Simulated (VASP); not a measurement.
# SrIrO3 (Pm-3m) in VASP: single point with PBEsol

Aim: the single point of SrIrO3 with PBEsol.

Program: VASP 6.6.1. These are calculated values, not measurements. Logs are shortened: lines on timing, memory, paths and dates and some standing lists are left out, and cuts for length are marked.

## 1. The cell of the first run

Symmetry: Pm-3m, No. 221, cubic system. Conventional cell: a = 3.945 Å, b = 3.945 Å, c = 3.945 Å, α = 90.00°, β = 90.00°, γ = 90.00°. Sr (site symmetry m-3m) has 12 O at 2.79 Å and 8 Ir at 3.42 Å within 3.7 Å. Within 2.6 Å of Ir (site symmetry m-3m) lie 6 O at 1.97 Å. Within 2.6 Å of O (site symmetry 4/mmm) lie 2 Ir at 1.97 Å.

## 2. Single point, PBEsol, collinear spin

Input file INCAR:

```
SYSTEM = SrIrO3
  PREC = Accurate
  ENCUT = 700
  EDIFF = 1E-6
  ISMEAR = 0
  SIGMA = 0.05
  LREAL = .False.
  LASPH = .True.
  NELM = 200
  ALGO = Normal
  ISIF = 2
  LWAVE = .False.
  LCHARG = .False.
  ISPIN = 2
  MAGMOM = 0 0.5 0 0 0
  LORBIT = 11
  LMAXMIX = 4
  GGA = PS
  NBANDS = 34
  GGA_COMPAT = .False.
```

Input file KPOINTS:

```
regular mesh
0
Gamma
  5 5 5
  0 0 0
```

Input file POSCAR:

```
SrIrO3
1.0
    3.9448876560      0.0000000000      0.0000000000
    0.0000000000      3.9448876560      0.0000000000
    0.0000000000      0.0000000000      3.9448876560
Sr Ir O
1 1 3
Direct
    0.0000000000      0.0000000000      0.0000000000
    0.5000000000      0.5000000000      0.5000000000
    0.5000000000      0.5000000000      0.0000000000
    0.5000000000      0.0000000000      0.5000000000
    0.0000000000      0.5000000000      0.5000000000
```

Potentials or basis: VASP PAW PBE potentials, release 64 (Sr_sv, Ir_sv_GW, O).

The run is started by

```console
$ cat potpaw_PBE.64/Sr_sv/POTCAR potpaw_PBE.64/Ir_sv_GW/POTCAR potpaw_PBE.64/O/POTCAR > POTCAR
$ mpirun -np 1 vasp_std > vasp.out
```

OUTCAR:

```text
SYSTEM = SrIrO3
   PREC = Accurate
   ENCUT = 700
   EDIFF = 1E-6
   ISMEAR = 0
   LREAL = .False.
   LASPH = .True.
   NELM = 200
   ISIF = 2
   ISPIN = 2
   LORBIT = 11
   GGA = PS

 ion  position               nearest neighbor table
   1  0.000  0.000  0.000-   3 2.79   4 2.79   5 2.79   4 2.79   5 2.79   3 2.79   5 2.79   5 2.79
                             3 2.79   4 2.79   4 2.79   3 2.79   2 3.42   2 3.42   2 3.42   2 3.42
   2  0.500  0.500  0.500-   3 1.97   4 1.97   5 1.97   3 1.97   4 1.97   5 1.97   1 3.42   1 3.42
                             1 3.42   1 3.42   1 3.42   1 3.42   1 3.42   1 3.42
   3  0.500  0.500  0.000-   2 1.97   2 1.97   1 2.79   1 2.79   1 2.79   1 2.79
   4  0.500  0.000  0.500-   2 1.97   2 1.97   1 2.79   1 2.79   1 2.79   1 2.79
   5  0.000  0.500  0.500-   2 1.97   2 1.97   1 2.79   1 2.79   1 2.79   1 2.79

  LATTYP: Found a simple cubic cell.
 ALAT       =     3.9448876560

  Lattice vectors:

 A1 = (   3.9448876560,   0.0000000000,   0.0000000000)
 A2 = (   0.0000000000,   3.9448876560,   0.0000000000)
 A3 = (   0.0000000000,   0.0000000000,   3.9448876560)

Analysis of symmetry for initial positions (statically):
=====================================================================
 Subroutine PRICEL returns:
 Original cell was already a primitive cell.

 Routine SETGRP: Setting up the symmetry group for a
 simple cubic supercell.

 Subroutine GETGRP returns: Found 48 space group operations
 (whereof 48 operations were pure point group operations)
 out of a pool of 48 trial point group operations.

The static configuration has the point symmetry O_h .

Analysis of symmetry for dynamics (positions and initial velocities):
=====================================================================
 Subroutine PRICEL returns:
 Original cell was already a primitive cell.

 Routine SETGRP: Setting up the symmetry group for a
 simple cubic supercell.

 Subroutine GETGRP returns: Found 48 space group operations
 (whereof 48 operations were pure point group operations)
 out of a pool of 48 trial point group operations.

The dynamic configuration has the point symmetry O_h .

Analysis of structural, dynamic, and magnetic symmetry:
=====================================================================
 Subroutine PRICEL returns:
 Original cell was already a primitive cell.

 Routine SETGRP: Setting up the symmetry group for a
 simple cubic supercell.

 Subroutine GETGRP returns: Found 48 space group operations
[... 130 lines left out ...]
 NGX is ok and might be reduce to    36
   NGX = 17   NGY = 17   NGZ = 17

 number of electron      45.0000006 magnetization       0.0027014

 number of electron      45.0000006 magnetization      -0.0005417

 Free energy of the ion-electron system (eV)
  ---------------------------------------------------
  ext. energy  EPLUGINS =         0.00000000
  ---------------------------------------------------
  free energy    TOTEN  =       -35.70158785 eV

  energy without entropy =      -35.69389548  energy(sigma->0) =      -35.69774167

 E-fermi :   6.0197     XC(G=0): -11.8499

 val. band max:        5.9602460918   @ k =   0.4000   0.4000   0.2000
 cond. band min:       6.0287476958   @ k =   0.4000   0.4000   0.2000
 fundamental gap:      0.0685016040
 Fermi energy:         6.0196561325

 spin component 1

 k-point     1 :       0.0000    0.0000    0.0000
  band No.  band energies     occupation
      1     -87.7022      1.00000
      2     -44.4806      1.00000
      3     -44.4806      1.00000
      4     -44.4806      1.00000
      5     -28.3811      1.00000
      6     -13.8754      1.00000
[... 359 lines left out ...]
     33      18.2031      0.00000
     34      18.2741      0.00000
 Fermi energy:         6.0196561325

 spin component 2

 k-point     1 :       0.0000    0.0000    0.0000
  band No.  band energies     occupation
      1     -87.7024      1.00000
      2     -44.4808      1.00000
      3     -44.4808      1.00000
      4     -44.4808      1.00000
      5     -28.3811      1.00000
      6     -13.8755      1.00000
[... 359 lines left out ...]
     33      18.2146      0.00000
     34      18.2741      0.00000

------------------------ aborting loop because EDIFF is reached ----------------------------------------

  FORCE on cell =-STRESS in cart. coord.  units (eV):
  Direction    XX          YY          ZZ          XY          YZ          ZX
  --------------------------------------------------------------------------------------
  -------------------------------------------------------------------------------------
  Total        0.0401556      0.0401556      0.0401556     -0.0000000     -0.0000000      0.0000000
  in kB        1.0479786      1.0479786      1.0479786     -0.0000000     -0.0000000      0.0000000
  external PRESSURE =       1.0479786 kB  Pullay stress =       0.0000000 kB

 VOLUME and BASIS-vectors are now :
 -----------------------------------------------------------------------------
  energy-cutoff  :      700.00
  volume of cell :       61.39
      direct lattice vectors                 reciprocal lattice vectors
     3.944887656  0.000000000  0.000000000     0.253492643  0.000000000  0.000000000
     0.000000000  3.944887656  0.000000000     0.000000000  0.253492643  0.000000000
     0.000000000  0.000000000  3.944887656     0.000000000  0.000000000  0.253492643

 POSITION                                       TOTAL-FORCE (eV/Angst)
 -----------------------------------------------------------------------------------
      0.00000      0.00000      0.00000         0.000000      0.000000      0.000000
      1.97244      1.97244      1.97244         0.000000      0.000000      0.000000
      1.97244      1.97244      0.00000         0.000000      0.000000      0.000000
      1.97244      0.00000      1.97244         0.000000      0.000000      0.000000
      0.00000      1.97244      1.97244         0.000000      0.000000      0.000000
 -----------------------------------------------------------------------------------
    total drift:                                0.000000      0.000000      0.000000

  FREE ENERGIE OF THE ION-ELECTRON SYSTEM (eV)
  ---------------------------------------------------
  free  energy   TOTEN  =       -35.7015878487 eV

  energy  without entropy=      -35.6938954847  energy(sigma->0) =      -35.69774167

 total charge

# of ion       s       p       d       f       tot
--------------------------------------------------
    1        1.994   5.750   0.194   0.000   7.938
    2        3.657   6.128   6.194   0.076  16.055
    3        1.539   3.472   0.000   0.000   5.010
    4        1.539   3.472   0.000   0.000   5.010
    5        1.539   3.472   0.000   0.000   5.010
--------------------------------------------------
tot         10.267  22.293   6.388   0.076  39.024

 magnetization (x)

# of ion       s       p       d       f       tot
--------------------------------------------------
    1        0.000  -0.000   0.000   0.000  -0.000
    2       -0.000  -0.000  -0.000  -0.000  -0.000
    3       -0.000  -0.000   0.000   0.000  -0.000
    4       -0.000  -0.000   0.000   0.000  -0.000
    5       -0.000  -0.000   0.000   0.000  -0.000
--------------------------------------------------
tot         -0.000  -0.000  -0.000  -0.000  -0.001
```

Run time: 71 s. Hardware: 1 thread of AMD EPYC 7R13 (Zen 3), shared host; peak memory 0.25 GiB.

What came out:

* Free energy: -35.7016 eV
* Pressure: 0.1 GPa
* Net moment: 0.00 μB per cell
* Valence electrons inside the program's atomic spheres: Sr 7.94; Ir 16.05; O 5.01

Levels at points of the mesh, in eV from the Fermi level:
Spin up:
| k point | band 20 | band 21 | band 22 | band 23 | band 24 | band 25 | band 26 | band 27 |
| --- | --- | --- | --- | --- | --- | --- | --- | --- |
| (0.00, 0.00, 0.00) | -3.14 | -2.73 | -2.73 | -2.73 | -0.14 | -0.14 | 3.55 | 3.55 |
Spin down:
```csv
k point,band 20,band 21,band 22,band 23,band 24,band 25,band 26,band 27
"(0.00, 0.00, 0.00)",-3.14,-2.73,-2.73,-2.73,-0.14,-0.14,3.55,3.55
```

Caveat: the PAW data sets were made with another functional, which shifts forces and pressure a little; spin-orbit coupling is left out, which moves the levels of the heavy elements.
